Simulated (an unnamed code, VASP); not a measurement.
**Cross-check of HgS (Metacinnabar) between VASP and the unnamed code**

Wanted: the spread between two codes on one cell, functional and k mesh.

Method: plane waves, with VASP 6.6.1 beside it; band structure at HSE06 and band structure at PBE0, in the unnamed code.

## 1. The structure

Symmetry: F-43m, No. 216, cubic system. The conventional cell has a = 5.852 Å, b = 5.852 Å, c = 5.852 Å, α = 90.00°, β = 90.00°, γ = 90.00°. Nearest to Hg lie 4 S at 2.53 Å. Nearest to S lie 4 Hg at 2.53 Å. Farther neighbours and most contacts between anions are not listed.

Structure file:

```cif
data_structure
_symmetry_space_group_name_H-M 'F-43m'
_symmetry_Int_Tables_number 216
_cell_length_a 5.8517
_cell_length_b 5.8517
_cell_length_c 5.8517
_cell_angle_alpha 90.000
_cell_angle_beta 90.000
_cell_angle_gamma 90.000
_cell_volume 200.38
loop_
_atom_site_label
_atom_site_type_symbol
_atom_site_symmetry_multiplicity
_atom_site_Wyckoff_symbol
_atom_site_fract_x
_atom_site_fract_y
_atom_site_fract_z
_atom_site_occupancy
Hg1 Hg 4 a 0.00000 0.00000 0.00000 1
S1 S 4 c 0.25000 0.25000 0.25000 1
```

## 2. VASP: band structure, HSE06

Levels along a path test the potential and the projectors away from the mesh points.

Lines of VASP's logs that name or quote its potential files are left out.

The input, INCAR:

```
SYSTEM = HgS
PREC = Accurate
ENCUT = 350
EDIFF = 1E-06
NELM = 100
ISMEAR = 0
SIGMA = 0.03
LREAL = .FALSE.
ALGO = Normal
LHFCALC = .TRUE.
AEXX = 0.25
GGA = PE
HFSCREEN = 0.2
LASPH = .TRUE.
NBANDS = 15
PRECFOCK = Fast
LORBIT = 11
LWAVE = .FALSE.
LCHARG = .FALSE.
KPAR = 4
```

The input, POSCAR:

```
HgS
1.0
    0.0000000000      2.9258500000      2.9258500000
    2.9258500000      0.0000000000      2.9258500000
    2.9258500000      2.9258500000      0.0000000000
Hg S
1 1
Direct
    0.0000000000      0.0000000000      0.0000000000
    0.7500000000      0.7500000000      0.7500000000
```

The input, KPOINTS:

```
Automatic mesh
0
Gamma
4 4 4
0 0 0
```

The input, KPOINTS_OPT:

```
Line mode
10
Line-mode
Reciprocal
  0.00000000   0.00000000   0.00000000 GAMMA
  0.50000000   0.00000000   0.50000000 X

  0.50000000   0.00000000   0.50000000 X
  0.50000000   0.25000000   0.75000000 W

  0.50000000   0.25000000   0.75000000 W
  0.37500000   0.37500000   0.75000000 K

  0.37500000   0.37500000   0.75000000 K
  0.00000000   0.00000000   0.00000000 GAMMA

  0.00000000   0.00000000   0.00000000 GAMMA
  0.50000000   0.50000000   0.50000000 L

  0.50000000   0.50000000   0.50000000 L
  0.62500000   0.25000000   0.62500000 U

  0.62500000   0.25000000   0.62500000 U
  0.50000000   0.25000000   0.75000000 W

  0.50000000   0.25000000   0.75000000 W
  0.50000000   0.50000000   0.50000000 L

  0.50000000   0.50000000   0.50000000 L
  0.37500000   0.37500000   0.75000000 K

  0.62500000   0.25000000   0.62500000 U
  0.50000000   0.00000000   0.50000000 X
```

Potentials, in the order of the species: Hg and S (PBE family, release 64).

Started as:

```
$ mpirun -np 4 vasp_std
```

Numbers of over 12 decimals in the logs are rounded to 6 here.

The log of the run:

```text
[banner, memory and clock lines left out]
running    4 mpi-ranks, on    1 nodes
 distrk:  each k-point on    1 cores,    4 groups
 distr:  one band on    1 cores,    1 groups

 POSCAR found type information on POSCAR HgS
 POSCAR found :  2 types and       2 ions
 LDA part: xc-table for (Slater+PW92), standard interpolation
 found WAVECAR, reading the header
 POSCAR, INCAR and KPOINTS ok, starting setup
 FFT: planning ... GRIDC
 FFT: planning ... GRID_SOFT
 FFT: planning ... GRID
 reading WAVECAR
 the WAVECAR file was read successfully
 initial charge from wavefunction
 entering main loop
       N       E                     dE             d eps       ncg     rms          rms(c)
DAV:   1    -0.585926875624E+01   -0.58593E+01   -0.10464E+00   240   0.126E+01    0.415E+00
DAV:   2    -0.585047103306E+01    0.87977E-02   -0.10781E-01   268   0.386E+00    0.209E+00
DAV:   3    -0.584219764823E+01    0.82734E-02   -0.18011E-02   275   0.150E+00    0.117E+00
DAV:   4    -0.584121105315E+01    0.98660E-03   -0.29048E-03   275   0.460E-01    0.716E-01
DAV:   5    -0.584111735490E+01    0.93698E-04   -0.39763E-04   275   0.149E-01    0.434E-01
DAV:   6    -0.584108288640E+01    0.34468E-04   -0.42490E-05   268   0.526E-02    0.253E-01
DAV:   7    -0.584107159928E+01    0.11287E-04   -0.12126E-05   268   0.265E-02    0.147E-01
DAV:   8    -0.584107035178E+01    0.12475E-05   -0.59383E-06   268   0.171E-02    0.858E-02
DAV:   9    -0.584107193869E+01   -0.15869E-05   -0.21300E-06   268   0.104E-02    0.515E-02
DAV:  10    -0.584107307373E+01   -0.11350E-05   -0.92435E-07   205   0.699E-03    0.313E-02
DAV:  11    -0.584107396511E+01   -0.89138E-06   -0.49205E-07   204   0.522E-03
   1 F= -.58410740E+01 E0= -.58410740E+01  d E =-.134454E-11
 Start KPOINTS_OPT (optional k-point list driver)
k-point batch [1-8\100]
       N       E                     dE             ncg
DAV:   1     0.261487422750E+03   -0.14281E+04      256
DAV:   2    -0.634293246830E+03   -0.89578E+03      275
DAV:   3    -0.679057875447E+03   -0.44765E+02      289
DAV:   4    -0.679635766943E+03   -0.57789E+00      317
DAV:   5    -0.679640282689E+03   -0.45157E-02      317
DAV:   6    -0.679640345596E+03   -0.62907E-04      296
DAV:   7    -0.679640347089E+03   -0.14931E-05      296
DAV:   8    -0.679640347128E+03   -0.39495E-07      211
[...]
k-point batch [97-100\100]
       N       E                     dE             ncg
DAV:   1     0.225548587696E+04   -0.20626E+04      136
DAV:   2     0.186428085467E+04   -0.39121E+03      162
DAV:   3     0.184780014900E+04   -0.16481E+02      155
DAV:   4     0.184760422074E+04   -0.19593E+00      162
DAV:   5     0.184760231281E+04   -0.19079E-02      148
DAV:   6     0.184760228705E+04   -0.25767E-04      148
DAV:   7     0.184760228653E+04   -0.52058E-06      148
```

OUTCAR, selected parts (step 2):

```text
ion  position               nearest neighbor table
   1  0.000  0.000  0.000-   2 2.53   2 2.53   2 2.53   2 2.53
   2  0.750  0.750  0.750-   1 2.53   1 2.53   1 2.53   1 2.53

  LATTYP: Found a face centered cubic cell.
 ALAT       =     5.8517000000

 Subroutine GETGRP returns: Found 24 space group operations
 (whereof 24 operations were pure point group operations)

The static configuration has the point symmetry T_d .

 Found      8 irreducible k-points:

   k-points           NKPTS =      8   k-points in BZ     NKDIM =     64   number of bands    NBANDS=     15

   dimension x,y,z NGX =    28 NGY =   28 NGZ =   28
   dimension x,y,z NGXF=    56 NGYF=   56 NGZF=   56

   ENCUT  =  350.0 eV  25.72 Ry    5.07 a.u.   6.31  6.31  6.31*2*pi/ulx,y,z

   NELECT =      18.0000    total number of electrons

 k-points in reciprocal lattice and weights: Automatic mesh
   0.00000000  0.00000000  0.00000000       0.016
   0.25000000  0.00000000  0.00000000       0.125
   0.50000000  0.00000000  0.00000000       0.062
   0.25000000  0.25000000  0.00000000       0.094
   0.50000000  0.25000000  0.00000000       0.375
  -0.25000000  0.25000000  0.00000000       0.188
   0.50000000  0.50000000  0.00000000       0.047
  -0.25000000  0.50000000  0.25000000       0.094

  exchange ACFDT corr.  =         0.00000000  see jH, gK, PRB 81, 115126

 average (electrostatic) potential at core
       1 -35.3628       2 -85.6130

 E-fermi :   1.6915

 k-point     1 :       0.0000    0.0000    0.0000
  band No.  band energies     occupation
    ...
      5      -5.5940      2.00000
      6      -5.5940      2.00000
      7       1.5566      2.00000
      8       1.5566      2.00000
      9       1.5566      2.00000
     10       2.0349      0.00000
     11       8.6387      0.00000
     12       8.6387      0.00000
     13       8.6387      0.00000
     14      12.7469      0.00000
    ...

 k-point     2 :       0.2500    0.0000    0.0000
  band No.  band energies     occupation
    ...
      5      -5.5890      2.00000
      6      -5.5890      2.00000
      7      -1.5806      2.00000
      8       1.0076      2.00000
      9       1.0076      2.00000
     10       3.9233      0.00000
     11       8.2322      0.00000
     12       9.2680      0.00000
     13       9.2680      0.00000
     14      13.3650      0.00000
    ...

 k-point     3 :       0.5000    0.0000    0.0000
  band No.  band energies     occupation
    ...
      5      -5.5266      2.00000
      6      -5.1483      2.00000
      7      -4.3459      2.00000
      8       0.4923      2.00000
      9       0.4923      2.00000
     10       4.1472      0.00000
     11       9.4020      0.00000
     12       9.4020      0.00000
     13       9.6853      0.00000
     14      12.9055      0.00000
    ...

  energy-cutoff  :      350.00
  volume of cell :       50.09
      direct lattice vectors                 reciprocal lattice vectors
     0.000000000  2.925850000  2.925850000    -0.170890510  0.170890510  0.170890510
     2.925850000  0.000000000  2.925850000     0.170890510 -0.170890510  0.170890510
     2.925850000  2.925850000  0.000000000     0.170890510  0.170890510 -0.170890510

 POSITION                                       TOTAL-FORCE (eV/Angst)
 -----------------------------------------------------------------------------------
      0.00000      0.00000      0.00000         0.000000     -0.000000     -0.000000
      4.38877      4.38877      4.38877        -0.000000      0.000000      0.000000
 -----------------------------------------------------------------------------------
    total drift:                               -0.000013     -0.000025     -0.000018

  FREE ENERGIE OF THE ION-ELECTRON SYSTEM (eV)
  ---------------------------------------------------
  free  energy   TOTEN  =        -5.8410739651 eV

  energy  without entropy=       -5.8410739651  energy(sigma->0) =       -5.84107397

 total charge
# of ion       s       p       d       tot
------------------------------------------
    1        0.626   0.431   9.443  10.500
    2        1.321   2.371   0.000   3.691
--------------------------------------------------
tot          1.947   2.802   9.443  14.192

[... 3 further parts left out ...]
```

The k-mesh is coarse for exact exchange; levels may shift by about 0.1 eV on a finer one.

[end of part 1 of 3]

[Lines on the potential files, build, host, timing and source positions are cut from VASP's logs without a mark.]

[Logs are printed without paths, hosts, clocks, repeated set-up lines and the standing remarks that a program may print on its own settings, such as how far it seeks lower states.]

[Hosts, paths, dates, database ids (printed as entryN), source tags and the programs' standing remarks are cut or masked in the printed files.]
